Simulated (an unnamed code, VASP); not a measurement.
## AlP: VASP beside the unnamed code

One calculation is typed for both programs; each brings its own data sets. How far apart do they land? The cell is taken from a series of runs on this material, whose earlier steps may have relaxed, scaled, displaced or heated it; both programs get it as it stands.

Calculated with the unnamed code; plane waves, with VASP 6.6.1 beside it; LDA.

## (1) The starting structure

The structure is cubic, space group F-43m (No. 216). The conventional cell has a = 5.451 Å, b = 5.451 Å, c = 5.451 Å, α = 90.00°, β = 90.00°, γ = 90.00°. Nearest to Al lie 4 P at 2.36 Å. P has 4 Al at 2.36 Å nearest. Farther neighbours are not listed.

## (2) the unnamed code: zone-centre phonons, LDA

Unnamed-code runs on norm-conserving files, of PseudoDojo where its log says so.

Second derivatives magnify differences that forces hide, and they need a tight electronic threshold.

The input, input.yaml:

```yaml
crystal:
  lattice:
    - [0.0, 2.7255, 2.7255]
    - [2.7255, 0.0, 2.7255]
    - [2.7255, 2.7255, 0.0]
  atoms:
    - { symbol: Al, position: [0.0, 0.0, 0.0] }
    - { symbol: P, position: [0.75, 0.75, 0.75] }
kpoints:
  mp_grid: { grid: [4, 4, 4] }
hamiltonian:
  xc: lda
  pseudopotentials: { kind: nc }
scf:
  occupations: { method: fixed }
output:
  eigenvalues: true
phonons:
  method: dfpt
  dielectric: true
  rigid_motions: translations
  dynamical_quadrupoles: true
```

On the command line:

```console
> dft run input.yaml --threads 4 --pin off --max-ram 9216MiB --backend cpu --events-out ev --progress --plain --runs-dir out
```

Numbers of over 12 decimals in the logs are rounded to 6 here.

Log:

```text
Engine: dft, aarch64-unknown-linux-gnu
Pseudopotentials: kind: nc
Pseudopotential: Al, nc, valence charge 3, recommended cutoff 598.650497 eV (normal), Al.nc.paw (PseudoDojo's, or run here from an input of PseudoDojo's: the run reads no file of this project's for it)
Pseudopotential: P, nc, valence charge 5, recommended cutoff 653.07327 eV (normal), P.nc.paw (PseudoDojo's, or run here from an input of PseudoDojo's: the run reads no file of this project's for it)
Functional definition: SPW92
  exchange = slater_x
  correlation = pw_c
Crystal: 2 atoms, lattice volume = 40.492 Å³
Basis set: ecut = 653.07327 eV, 1471 PW (Γ), exchange–correlation on 72×72×72 points (8 copies of the dense FFT grid, shifted against one another)
Bands: 8, of which v1, the nominal top of the filled ones, is band 4 counted from 1 (3 counted from 0)
Symmetry: 24 space group operations
k-points: 18 of 64 (irreducible under 4 space group operations, time reversal used)
Non-local potential: Al, projectors of the file, l = 0: 2, l = 1: 2, l = 2: 2
Non-local potential: P, projectors of the file, l = 0: 2, l = 1: 2, l = 2: 2
Initial density: superposition of atomic densities (chi_scale 0.1, normalization cell, long waves kept (reshape's long-wave potential 0.00 eV rms))
Initial wavefunctions: pseudopotential atomic-orbital guess
Functional: x = slater, c = lda
SCF iter   1: F=—  HF=-255.017332 eV  |F-HF|=—  |Δ(HF+E_count)|=         —  Δρ=4.69e-2  dr2=1.16e0  ethr=3.10e-3  ⟨swp⟩=5.3  Hψ=1070  notcnv=0  defer=25
preconditioner: auto → none  [insulator: Δε(μ)=2.142 eV  Ē_g=10.168 eV  n_scr=8 (ndim 8)  ℏωp=16.5 eV  f_vac=0.000  ε∞_Penn≈3.6]
SCF iter   2: F=—  HF=-254.675656 eV  |F-HF|=—  |Δ(HF+E_count)|=   3.42e-1  Δρ=1.88e-2  dr2=1.00e-1  ethr=3.10e-3  ⟨swp⟩=3.5  Hψ=449  notcnv=0  defer=22
SCF iter   3: F=—  HF=-254.655565 eV  |F-HF|=—  |Δ(HF+E_count)|=   2.01e-2  Δρ=6.20e-3  dr2=1.13e-2  ethr=1.25e-3  ⟨swp⟩=1.0  Hψ=144  notcnv=0  defer=20
SCF iter   4: F=—  HF=-254.653584 eV  |F-HF|=—  |Δ(HF+E_count)|=   1.98e-3  Δρ=5.00e-4  dr2=8.62e-5  ethr=1.41e-4  ⟨swp⟩=2.4  Hψ=198  notcnv=0  defer=25
SCF iter   5: F=—  HF=-254.653604 eV  |F-HF|=—  |Δ(HF+E_count)|=   1.96e-5  Δρ=6.64e-5  dr2=9.11e-7  ethr=1.08e-6  ⟨swp⟩=2.3  Hψ=218  notcnv=0  defer=24
SCF iter   6: F=—  HF=-254.653603 eV  |F-HF|=—  |Δ(HF+E_count)|=   3.53e-7  Δρ=1.23e-5  dr2=3.57e-8  ethr=1.14e-8  ⟨swp⟩=2.4  Hψ=221  notcnv=0  defer=4
SCF iter   7: F=—  HF=-254.653603 eV  |F-HF|=—  |Δ(HF+E_count)|=   2.65e-9  Δρ=1.80e-6  dr2=7.57e-10  ethr=4.46e-10  ⟨swp⟩=2.1  Hψ=210  notcnv=0  defer=4
SCF iter   8: F=-254.653603 eV  HF=-254.653603 eV  |F-HF|=1.14e-12  |Δ(HF+E_count)|=  1.39e-10  Δρ=1.48e-7  dr2=5.75e-12  ethr=1.25e-12  ⟨swp⟩=9.2  Hψ=1206  notcnv=0
SCF 1 converged in 8 iterations: F = -254.653603 eV  dr2 = 5.75e-12
NSCF: frozen V_eff on 1 k-points
DFPT response loops at Γ: preconditioner auto → none (the input reference at scf.mixing.eps_inf says where Resta's filter doesn't serve); β = 0.50; Broyden in place of MSR1
WARN: field response: the 4×4×4 k-mesh looks too coarse for the field response at k = (0.0000, -0.5000, -0.5000), direct gap 3.549 eV: take ε∞, Z* and everything formed from them as unconverged in the mesh. The response there varies over an interband length of 1.71 Å as this mesh's differences read it, which a coarse mesh reads short; the mesh's real-space period, 15.4 Å, is under 14 times that, 23.9 Å: field_mesh: auto, beside no phonons.dynamical_quadrupoles, solves it inside a basis that this mesh spans and, under method: fd, where it gets none, on a denser mesh; else type a denser kpoints.mp_grid, and compare
phonons.dynamical_quadrupoles, q = [0.0157, 0.0256, 0.0217]: solved on the whole k mesh, with every displacement of the atoms that it solves, because it does not carry the k mesh onto itself
NSCF: frozen V_eff on 128 k-points
DFPT response loops at q = (0.015668, 0.025638, 0.021682) (fractional): preconditioner auto → none (the input reference at scf.mixing.eps_inf says where Resta's filter doesn't serve); β = 0.50; Anderson in place of MSR1; while a model of the screening serves, it and β = 1 on shorter waves in the place of filter and β
phonons.dynamical_quadrupoles, q = [0.0313, 0.0513, 0.0434]: solved on the whole k mesh, with every displacement of the atoms that it solves, because it does not carry the k mesh onto itself
NSCF: frozen V_eff on 128 k-points
DFPT response loops at q = (0.031335, 0.051276, 0.043363) (fractional): mixed as the last ones told, above
phonons.dynamical_quadrupoles, q = [0.0627, 0.1026, 0.0867]: solved on the whole k mesh, with every displacement of the atoms that it solves, because it does not carry the k mesh onto itself
NSCF: frozen V_eff on 128 k-points
DFPT response loops at q = (0.062671, 0.102553, 0.086727) (fractional): mixed as the last ones told, above
SCF converged after 8 iterations
Free energy (F): -254.653603 eV
Harris-Foulkes:  -254.653603 eV  (|F-HF|=1.14e-12)
Internal energy: -254.653603 eV  (E = F + TS)
E sigma→0 (E₀):  -254.653603 eV
Fermi energy:    4.925499 eV
--- Per-component energies (eV) ---
  E_band       = 3.630856
  E_kinetic    = 92.998200
  E_local      = -89.525851  (includes V_loc(G=0)·N_el)
  E_nonlocal   = 40.861780
  E_hartree    = 25.121243
  E_xc         = -86.435061
  E_vxc        = -90.945767  (∫ρ·V_xc dr)
  E_ewald      = -237.673915
  E_smearing   = -0.000000  (= −TS)
  E_closure    = 0.000000  (closes the sum)
  Σ components = -254.653603   (vs F -254.653603, Δ=0.00e0)
--- Band table (eV; the first three rows and the last of 18) ---
  k-point 0: bands = ["-6.6236", "4.9255", "4.9255", "4.9255", "8.0429", "9.3796", "9.3796", "9.3796"]
  k-point 1: bands = ["-5.9569", "1.6924", "4.4743", "4.4743", "8.0965", "9.9720", "9.9720", "11.7117"]
  k-point 2: bands = ["-4.9107", "-0.6969", "4.1502", "4.1502", "7.5792", "9.6370", "9.6370", "12.9884"]
  k-point 17: bands = ["-4.1810", "-0.0675", "1.6828", "2.0402", "9.1340", "10.7715", "10.9258", "11.1680"]
--- Phonons (Γ-DFPT): 2 representative perturbations + reference, on 18 of 64 k-points (Σ response iterations 11) ---
  k mesh reduced under 4 symmetry operations, with k and −k counted as one. Each operation leaves every solved perturbation unchanged. A smaller set is not considered because the run solves the response to a homogeneous field
  ASR residual: 8.673e-5 → 0.000e0 eV/Å²; symmetrization residual: 1.134e-7 eV/Å²
  ASR residual per site (eV/Å²): 3.66e-6 8.67e-5
  Γ frequencies (cm⁻¹): 0.00 0.00 0.00 435.05 435.05 435.05
  ε∞ (high-frequency dielectric tensor):
        7.184048     0.000000     0.000000
       -0.000000     7.184048     0.000000
       -0.000000     0.000000     7.184048
  ε⁰ (static dielectric tensor: ions relaxed, cell fixed):
        9.355552     0.000000     0.000000
       -0.000000     9.355552    -0.000000
        0.000000    -0.000000     9.355552
  ε⁰ − ε∞ (ionic part):
        2.171504     0.000000     0.000000
        0.000000     2.171504    -0.000000
        0.000000    -0.000000     2.171504
  softest optical mode at Γ: 435.05 cm⁻¹; the repairs (sum rule, projections) moved no ω² at Γ by more than (0.88 cm⁻¹)²
  Born effective charges Z* (e; rows j = field, columns β = displacement):
    site 0:
         2.20839   -0.00000    0.00000
         0.00000    2.20839    0.00000
         0.00000   -0.00000    2.20839
    site 1:
        -2.20839    0.00000   -0.00000
        -0.00000   -2.20839   -0.00000
        -0.00000    0.00000   -2.20839
  Z* charge neutrality: 3.596e-6 e pre-enforcement
  k-mesh period / interband length: 15.4 Å / 1.71 Å = 9.02 at k = (0.0000, -0.5000, -0.5000), direct gap 3.549 eV — UNDER 14: by this measure the k-mesh is too coarse for the response
  optical modes at Γ without the LO–TO term, one row a degenerate level:
      ω (cm⁻¹)  modes    IR ((D/Å)²/amu)
        435.05      3            23.4081
  optical modes at Γ + LO–TO along q̂ = [1.0000, 0.0000, 0.0000]:
      ω (cm⁻¹)  modes    IR ((D/Å)²/amu)
        435.05      2            15.6054
        496.46      1             7.8027
  optical modes at Γ + LO–TO along q̂ = [0.0000, 1.0000, 0.0000]:
      ω (cm⁻¹)  modes    IR ((D/Å)²/amu)
        435.05      2            15.6054
        496.46      1             7.8027
  optical modes at Γ + LO–TO along q̂ = [0.0000, 0.0000, 1.0000]:
      ω (cm⁻¹)  modes    IR ((D/Å)²/amu)
        435.05      2            15.6054
        496.46      1             7.8027
  Dynamical quadrupoles Q (e·Å), at zero macroscopic field:
    site 0          xx        yy        zz        yz        xz        xy
      x         0.0000    0.0000    0.0000   -8.1125    0.0000   -0.0000
      y        -0.0000    0.0000   -0.0000   -0.0000   -8.1125    0.0000
      z         0.0000    0.0000    0.0000   -0.0000   -0.0000   -8.1125
    site 1          xx        yy        zz        yz        xz        xy
      x        -0.0000   -0.0000   -0.0000    4.2215   -0.0000    0.0000
      y         0.0000    0.0000    0.0000    0.0000    4.2215   -0.0000
      z        -0.0000   -0.0000    0.0000    0.0000    0.0000    4.2215
  Q's dependence on the step in q: 6.09e-2 e·Å; a scale of what the loops' stops leave: 3.30e-5 e·Å; fit residual: 2.07e-4 e·Å
  Born charges from the same solves miss those of the field response on the same k-mesh (before the sum rule is enforced) by 8.43e-1 e
  Clamped-ion proper piezoelectric tensor, from the sum of Q over the cell (C/m²):
                    xx        yy        zz        yz        xz        xy
      x       -0.00000   0.00000   0.00000   0.76979  -0.00000   0.00000
      y        0.00000   0.00000   0.00000  -0.00000   0.76979  -0.00000
      z       -0.00000   0.00000   0.00000   0.00000  -0.00000   0.76979
```

Elapsed: 24 s, on 4 threads of Arm Neoverse V2, shared host; peak memory 0.97 GiB.

(Continued in part 2 of 2.)

[Lines on the potential files, build, host, timing and source positions are cut from VASP's logs without a mark.]

[Logs are printed without paths, hosts, clocks, repeated set-up lines and the standing remarks that a program may print on its own settings, such as how far it seeks lower states.]

[Hosts, paths, dates, database ids (printed as entryN), source tags and the programs' standing remarks are cut or masked in the printed files.]

[VASP runs that did not converge can be left out without a line of their own.]
